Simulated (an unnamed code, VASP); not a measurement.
# Cd6Te6NO: VASP beside the unnamed code, part 2 of 2

One calculation is typed for both programs; each brings its own data sets and cutoff. How far apart do they land?

VASP 6.6.1 and the unnamed code.

So far: Set-up; the unnamed code: single point, RPBE.

The database entry behind the starting cell differs from later determinations by our own check (an axis about 1.1 % short against later determinations), so it need not match the best structure at ambient conditions.

## Step 3: VASP: single point, RPBE

Level of this step: RPBE, spin-polarised from a ferromagnetic start; plane waves and PAW (Cd, Te, N, O) (VASP).

The same cell, functional, mesh and smearing now go to VASP, with its own data sets and cutoff.

Lines of VASP's logs that name or quote its potential files are left out.

INCAR

```
SYSTEM = Cd6Te6NO
PREC = Normal
ENCUT = 400
EDIFF = 1E-05
NELM = 120
ISMEAR = 0
SIGMA = 0.05
LREAL = Auto
ALGO = Fast
GGA = RP
NBANDS = 80
ISPIN = 2
MAGMOM = 0 0 0 0 0 0 0 0 0 0 0 0 0.6 0.6
LORBIT = 11
LWAVE = .FALSE.
LCHARG = .FALSE.
NCORE = 4
IDIPOL = 3
LDIPOL = .TRUE.
DIPOL = 0.5 0.5 0.47
ISYM = 0
```

POSCAR

```
Cd6Te6NO
1.0
    9.0651089348      0.0000000000      0.0000000000
    0.0000000000      6.4100000000      0.0000000000
    0.0000000000      0.0000000000     22.5325544674
Cd Te N O
6 6 1 1
Direct
    0.2500000000      0.5000000000      0.3328517400
    0.7500000000      0.5000000000      0.3328517400
    0.5019629205      0.0683259533      0.4474396648
    0.0008136558      0.0410779328      0.4435895657
    0.7529169497      0.4710931432      0.5112273999
    0.2589493359      0.4739462176      0.5105261340
    0.5000000000      0.2500000000      0.3328517400
    0.0000000000      0.2500000000      0.3328517400
    0.7460398354      0.7926282229      0.4276643228
    0.2569873079      0.7945423392      0.4271310523
    0.0067803418      0.2663849002      0.5495105696
    0.5046665294      0.2710181982      0.5570422332
    0.9833210502      0.2699061973      0.6805399397
    0.8767004973      0.3566240109      0.6975822036
```

KPOINTS

```
Automatic mesh
0
Gamma
2 3 1
0 0 0
```

PAW data sets: Cd, Te, N and O (PBE family, release 64).

Run with:

```sh
$ mpirun -np 4 vasp_std
```

Numbers of over 12 decimals in the logs are rounded to 6 here.

Log:

```text
[banner, memory and clock lines left out]
running    4 mpi-ranks, on    1 nodes
 distrk:  each k-point on    4 cores,    1 groups
 distr:  one band on    4 cores,    1 groups

 POSCAR found type information on POSCAR CdTeN O
 POSCAR found :  4 types and      14 ions
|                                                                             |
|               ----> ADVICE to this user running VASP <----                  |
|                                                                             |
|     You enforced a specific xc type in the INCAR file but a different       |
|     [... a line on the potential file left out ...]
|     I HOPE YOU KNOW WHAT YOU ARE DOING!                                     |
|                                                                             |

 LDA part: xc-table for (Slater+PW92), standard interpolation
 POSCAR, INCAR and KPOINTS ok, starting setup
 FFT: planning ... GRIDC
 FFT: planning ... GRID_SOFT
 FFT: planning ... GRID
 WAVECAR not read
 entering main loop
       N       E                     dE             d eps       ncg     rms          rms(c)
DAV:   1     0.845334424780E+03    0.84533E+03   -0.36651E+04  1304   0.902E+02
DAV:   2     0.527612883925E+02   -0.79257E+03   -0.76505E+03  1632   0.239E+02
DAV:   3    -0.343400971152E+02   -0.87101E+02   -0.85038E+02  1536   0.831E+01
DAV:   4    -0.373524877292E+02   -0.30124E+01   -0.29443E+01  1520   0.146E+01
DAV:   5    -0.374429859704E+02   -0.90498E-01   -0.90432E-01  1576   0.223E+00    0.154E+01
RMM:   6    -0.351316703212E+02    0.23113E+01   -0.49521E+00  1364   0.651E+00    0.113E+01
RMM:   7    -0.348624251364E+02    0.26925E+00   -0.15612E+00  1413   0.305E+00    0.525E+00
RMM:   8    -0.349049416738E+02   -0.42517E-01   -0.34667E-01  1465   0.167E+00    0.135E+00
RMM:   9    -0.350122274322E+02   -0.10729E+00   -0.81512E-02  1474   0.688E-01    0.928E-01
RMM:  10    -0.350531778991E+02   -0.40950E-01   -0.30078E-02  1490   0.439E-01    0.675E-01
RMM:  11    -0.350600451488E+02   -0.68672E-02   -0.13191E-02  1515   0.308E-01    0.465E-01
RMM:  12    -0.350595915028E+02    0.45365E-03   -0.63315E-03  1548   0.205E-01    0.191E-01
RMM:  13    -0.350729243572E+02   -0.13333E-01   -0.22088E-03  1570   0.129E-01    0.439E-01
RMM:  14    -0.350737449525E+02   -0.82060E-03   -0.10662E-03  1311   0.830E-02    0.418E-01
[...]
RMM:  20    -0.350962358450E+02   -0.45377E-02   -0.23145E-04  1418   0.321E-02    0.135E-02
RMM:  21    -0.350989420786E+02   -0.27062E-02   -0.16935E-04  1377   0.269E-02    0.869E-03
RMM:  22    -0.351002624326E+02   -0.13204E-02   -0.98323E-05  1330   0.213E-02    0.470E-03
RMM:  23    -0.351008676867E+02   -0.60525E-03   -0.40311E-05  1224   0.153E-02    0.303E-03
RMM:  24    -0.351011066345E+02   -0.23895E-03   -0.22501E-05  1165   0.132E-02    0.188E-03
RMM:  25    -0.351011728934E+02   -0.66259E-04   -0.10884E-05  1077   0.957E-03    0.917E-04
RMM:  26    -0.351011917991E+02   -0.18906E-04   -0.33735E-06   834   0.532E-03    0.664E-04
RMM:  27    -0.351011973443E+02   -0.55452E-05   -0.19498E-06   758   0.456E-03
   1 F= -.35101197E+02 E0= -.35100501E+02  d E =-.139191E-02  mag=     0.9991
```

OUTCAR, selected parts (step 3):

```text
ion  position               nearest neighbor table
   1  0.250  0.500  0.333-   7 2.78   8 2.78  10 2.84
   2  0.750  0.500  0.333-   7 2.78   8 2.78   9 2.84
   3  0.502  0.068  0.447-  12 2.79   7 2.83   9 2.87  10 2.87   6 3.69   5 3.73
   4  0.001  0.041  0.444-  11 2.79   9 2.83   8 2.83  10 2.83
   5  0.753  0.471  0.511-  11 2.79  12 2.79   9 2.79   3 3.73
   6  0.259  0.474  0.511-  12 2.78  10 2.78  11 2.79   3 3.69
   7  0.500  0.250  0.333-   1 2.78   2 2.78   3 2.83
   8  0.000  0.250  0.333-   1 2.78   2 2.78   4 2.83
   9  0.746  0.793  0.428-   5 2.79   4 2.83   2 2.84   3 2.87
  10  0.257  0.795  0.427-   6 2.78   4 2.83   1 2.84   3 2.87
  11  0.007  0.266  0.550-   5 2.79   6 2.79   4 2.79
  12  0.505  0.271  0.557-   6 2.78   5 2.79   3 2.79
  13  0.983  0.270  0.681-  14 1.18
  14  0.877  0.357  0.698-  13 1.18

 Found      4 irreducible k-points:

   k-points           NKPTS =      4   k-points in BZ     NKDIM =      4   number of bands    NBANDS=     80

   dimension x,y,z NGX =    48 NGY =   32 NGZ =  112
   dimension x,y,z NGXF=    96 NGYF=   64 NGZF=  224

   ENCUT  =  400.0 eV  29.40 Ry    5.42 a.u.  14.78 10.45 36.74*2*pi/ulx,y,z

   NELECT =     119.0000    total number of electrons

 k-points in reciprocal lattice and weights: Automatic mesh
   0.00000000  0.00000000  0.00000000       0.167
   0.50000000  0.00000000  0.00000000       0.167
   0.00000000  0.33333333  0.00000000       0.333
   0.50000000  0.33333333  0.00000000       0.333

 dipolmoment           0.000000      0.000000      0.265104 electrons x Angstroem

 average (electrostatic) potential at core
       1 -44.2803       2 -44.2770       3 -44.1101       4 -44.0482       5 -44.2072
       6 -44.2072       7 -96.1163       8 -96.0917       9 -96.4973      10 -96.4985
      11 -96.2118      12 -96.2328      13 -73.4399      14 -80.7573

 E-fermi :  -1.4719

 spin component 1
 k-point     1 :       0.0000    0.0000    0.0000
  band No.  band energies     occupation
    ...
     56      -3.2608      1.00000
     57      -3.1965      1.00000
     58      -3.1829      1.00000
     59      -2.6228      1.00000
     60      -1.5626      0.99486
     61      -1.4124      0.04605
     62      -1.1171      0.00000
     63      -0.8236      0.00000
     64      -0.1958      0.00000
     65      -0.1453      0.00000
    ...

 k-point     2 :       0.5000    0.0000    0.0000
  band No.  band energies     occupation
    ...
     56      -3.4350      1.00000
     57      -3.3857      1.00000
     58      -3.2795      1.00000
     59      -3.1870      1.00000
     60      -1.5616      0.99440
     61      -1.2148      0.00000
     62      -0.7427      0.00000
     63      -0.6949      0.00000
     64       0.1064      0.00000
     65       0.1376      0.00000
    ...

 k-point     3 :       0.0000    0.3333    0.0000
  band No.  band energies     occupation
    ...
     56      -3.2396      1.00000
     57      -3.1749      1.00000
     58      -3.1475      1.00000
     59      -3.0242      1.00000
     60      -1.5557      0.99112
     61      -1.1788      0.00000
     62      -1.0056      0.00000
     63      -0.8687      0.00000
     64      -0.2314      0.00000
     65      -0.0230      0.00000
    ...

 k-point     4 :       0.5000    0.3333    0.0000
  band No.  band energies     occupation
    ...
     56      -3.4109      1.00000
     57      -3.3702      1.00000
     58      -3.2257      1.00000
     59      -3.1744      1.00000
     60      -1.5542      0.99001
     61      -1.1882      0.00000
     62      -0.6994      0.00000
     63      -0.6806      0.00000
     64       0.2214      0.00000
     65       0.3184      0.00000
    ...

 spin component 2
 k-point     1 :       0.0000    0.0000    0.0000
  band No.  band energies     occupation
    ...
     55      -3.4420      1.00000
     56      -3.2587      1.00000
     57      -3.1953      1.00000
     58      -3.1727      1.00000
     59      -2.6224      1.00000
     60      -1.3723      0.00242
     61      -0.8254      0.00000
     62      -0.7743      0.00000
     63      -0.2048      0.00000
     64      -0.1574      0.00000
    ...

 k-point     2 :       0.5000    0.0000    0.0000
  band No.  band energies     occupation
    ...
     55      -3.8633      1.00000
     56      -3.4343      1.00000
     57      -3.3783      1.00000
     58      -3.2789      1.00000
     59      -3.1716      1.00000
     60      -0.8742      0.00000
     61      -0.7402      0.00000
     62      -0.6690      0.00000
     63       0.0790      0.00000
     64       0.1329      0.00000
    ...

  Total        7.2933733      3.7278480      3.9734062     -0.3432132      0.6946567     -0.3695793
  in kB        8.9247804      4.5617060      4.8621915     -0.4199843      0.8500399     -0.4522481
  external PRESSURE =       6.1162260 kB  Pullay stress =       0.0000000 kB

  energy-cutoff  :      400.00
  volume of cell :     1309.31
      direct lattice vectors                 reciprocal lattice vectors
     9.065108935  0.000000000  0.000000000     0.110313070  0.000000000  0.000000000
     0.000000000  6.410000000  0.000000000     0.000000000  0.156006240  0.000000000
     0.000000000  0.000000000 22.532554467     0.000000000  0.000000000  0.044380232

 POSITION                                       TOTAL-FORCE (eV/Angst)
 -----------------------------------------------------------------------------------
      2.26628      3.20500      7.50000        -0.011742     -0.144745      0.342302
      6.79883      3.20500      7.50000         0.007074     -0.143919      0.339957
      4.55035      0.43797     10.08196         0.001785     -0.019421      0.048867
      0.00738      0.26331      9.99521         0.001532      0.034733      0.063564
      6.82527      3.01971     11.51926         0.011516      0.085448      0.120353
      2.34740      3.03800     11.50346        -0.013757      0.091422      0.144879
      4.53255      1.60250      7.50000         0.016936      0.006687     -0.854201
      0.00000      1.60250      7.50000         0.010873      0.092942     -0.933527
      6.76293      5.08075      9.63637        -0.002037      0.031486     -0.019208
      2.32962      5.09302      9.62435        -0.001931      0.031946     -0.036257
      0.06146      1.70753     12.38188         0.004546     -0.027403      0.221504
      4.57486      1.73723     12.55158         0.003037     -0.042767      0.313649
      8.91391      1.73010     15.33430         0.430806     -0.252820      0.000134
      7.94739      2.28596     15.71831        -0.458637      0.256409      0.247985
 -----------------------------------------------------------------------------------
    total drift:                               -0.026600      0.028248      0.039303

  FREE ENERGIE OF THE ION-ELECTRON SYSTEM (eV)
  ---------------------------------------------------
  free  energy   TOTEN  =       -35.1011973443 eV

  energy  without entropy=      -35.0998054391  energy(sigma->0) =      -35.10050139

 vacuum level on the upper side and lower side of the slab         2.790         1.933

 total charge
# of ion       s       p       d       tot
------------------------------------------
    1        0.496   0.249   9.536  10.281
    2        0.496   0.249   9.536  10.281
    3        0.466   0.301   9.530  10.298
    4        0.468   0.311   9.530  10.309
    5        0.499   0.262   9.529  10.291
    6        0.500   0.263   9.529  10.292
    7        1.363   2.029   0.017   3.409
    8        1.361   2.032   0.017   3.410
    9        1.352   2.055   0.020   3.427
   10        1.352   2.055   0.020   3.427
   11        1.371   2.009   0.020   3.401
   12        1.371   2.005   0.019   3.395
   13        1.371   2.251   0.000   3.622
   14        1.645   3.457   0.000   5.102
--------------------------------------------------
tot         14.111  19.528  57.305  90.944

 magnetization (x)
# of ion       s       p       d       tot
------------------------------------------
    1        0.000   0.000  -0.000   0.000
    2        0.001   0.000  -0.000   0.001
    3        0.000   0.000   0.000   0.000
    4        0.001  -0.000  -0.000   0.001
    5        0.000   0.000  -0.000   0.000
    6        0.001   0.000  -0.000   0.001
    7        0.000   0.000   0.000   0.000
    8        0.000  -0.001   0.000  -0.001
    9        0.000  -0.000   0.000   0.000
   10        0.000  -0.000   0.000   0.000
   11       -0.001  -0.005   0.001  -0.006
   12        0.000   0.000   0.000   0.001
   13        0.009   0.417   0.000   0.426
   14        0.003   0.266   0.000   0.269
--------------------------------------------------
tot          0.014   0.678   0.000   0.693

[... 2 further parts left out ...]
```

## Step 4: Comparison

Known differences besides the potentials themselves: the data sets hold 227 valence electrons in the unnamed code (default PAW (the set named soft_2) files) and 119 in VASP; the cutoff is 420 eV in the unnamed code and 400 eV in VASP (PREC = Normal, projectors in real space); the unnamed code makes its cores anew for this functional, VASP keeps those of its PBE data sets; VASP leaves aspherical gradient terms in its spheres out (LASPH is not set), the unnamed code keeps them; site moments are counted in spheres of each program's own size. Total energies have different zeros and are not compared.

Both answers:

| quantity | unnamed code | VASP | difference |
| --- | --- | --- | --- |
| gap on the k mesh (eV) | 0.176 | 0.142 | +0.034 |
| total moment (μB) | 1.00 | 1.00 | 0.00 |
| moment on N13 (μB) | 0.25 | 0.43 | -0.18 |
| moment on O14 (μB) | 0.18 | 0.27 | -0.09 |

Forces on 8 of the 14 atoms, those with the largest forces and the largest differences (eV/Å; atoms numbered as in POSCAR):

| atom | unnamed code x, y, z | VASP x, y, z |
| --- | --- | --- |
| Cd1 | -0.014, -0.154, 0.355 | -0.012, -0.145, 0.342 |
| Cd2 | 0.006, -0.153, 0.353 | 0.007, -0.144, 0.340 |
| Te7 | 0.015, 0.023, -0.833 | 0.017, 0.007, -0.854 |
| Te8 | 0.009, 0.109, -0.916 | 0.011, 0.093, -0.934 |
| Te11 | 0.004, -0.022, 0.165 | 0.005, -0.027, 0.222 |
| Te12 | 0.008, -0.026, 0.282 | 0.003, -0.043, 0.314 |
| N13 | -0.630, 0.359, 0.437 | 0.431, -0.253, 0.000 |
| O14 | 0.594, -0.352, -0.170 | -0.459, 0.256, 0.248 |

The forces differ by 282 meV/Å r.m.s., which is 111.7 % of the r.m.s. force of 0.25 eV/Å (both taken over all components). A gap on the mesh is an upper bound, since the band edges may lie between its points.

## Step 5: What the set-up changes

Further runs change the set-up of one program: the unnamed code's method, potentials or start, or VASP's data sets, cutoff or form of LDA. The table gives the unnamed code less VASP for each quantity, since a change that brings one quantity closer may part another.

| run | r.m.s. force difference (meV/Å) | gap on the k mesh (eV) | total moment (μB) |
| --- | --- | --- | --- |
| as above | 282 | 0.034 | 6.2e-4 |
| cores kept as stored | 286 | 0.034 | 6.2e-4 |

The further unnamed-code run took 77 s on 4 threads of Arm Neoverse V1, shared host.

## Step 6: Summary of results

```
r.m.s. force difference (single point, RPBE) : 112 % of the r.m.s. force
```

**Reading.** The r.m.s. force difference is 112 % of the r.m.s. force (single point, RPBE), beyond the 3 % picked in this series as the mark of a large difference. For single point, RPBE, no further run moves any of the tabulated differences by more than a quarter of its size. 2 further runs of this series are not shown here. How closely two codes agree says nothing of how well the functional describes the real material.

[Lines on the potential files, build, host, timing and source positions are cut from VASP's logs without a mark.]

[Logs are printed without paths, hosts, clocks, repeated set-up lines and the standing remarks that a program may print on its own settings, such as how far it seeks lower states.]

[Hosts, paths, dates, database ids (printed as entryN), source tags and the programs' standing remarks are cut or masked in the printed files.]
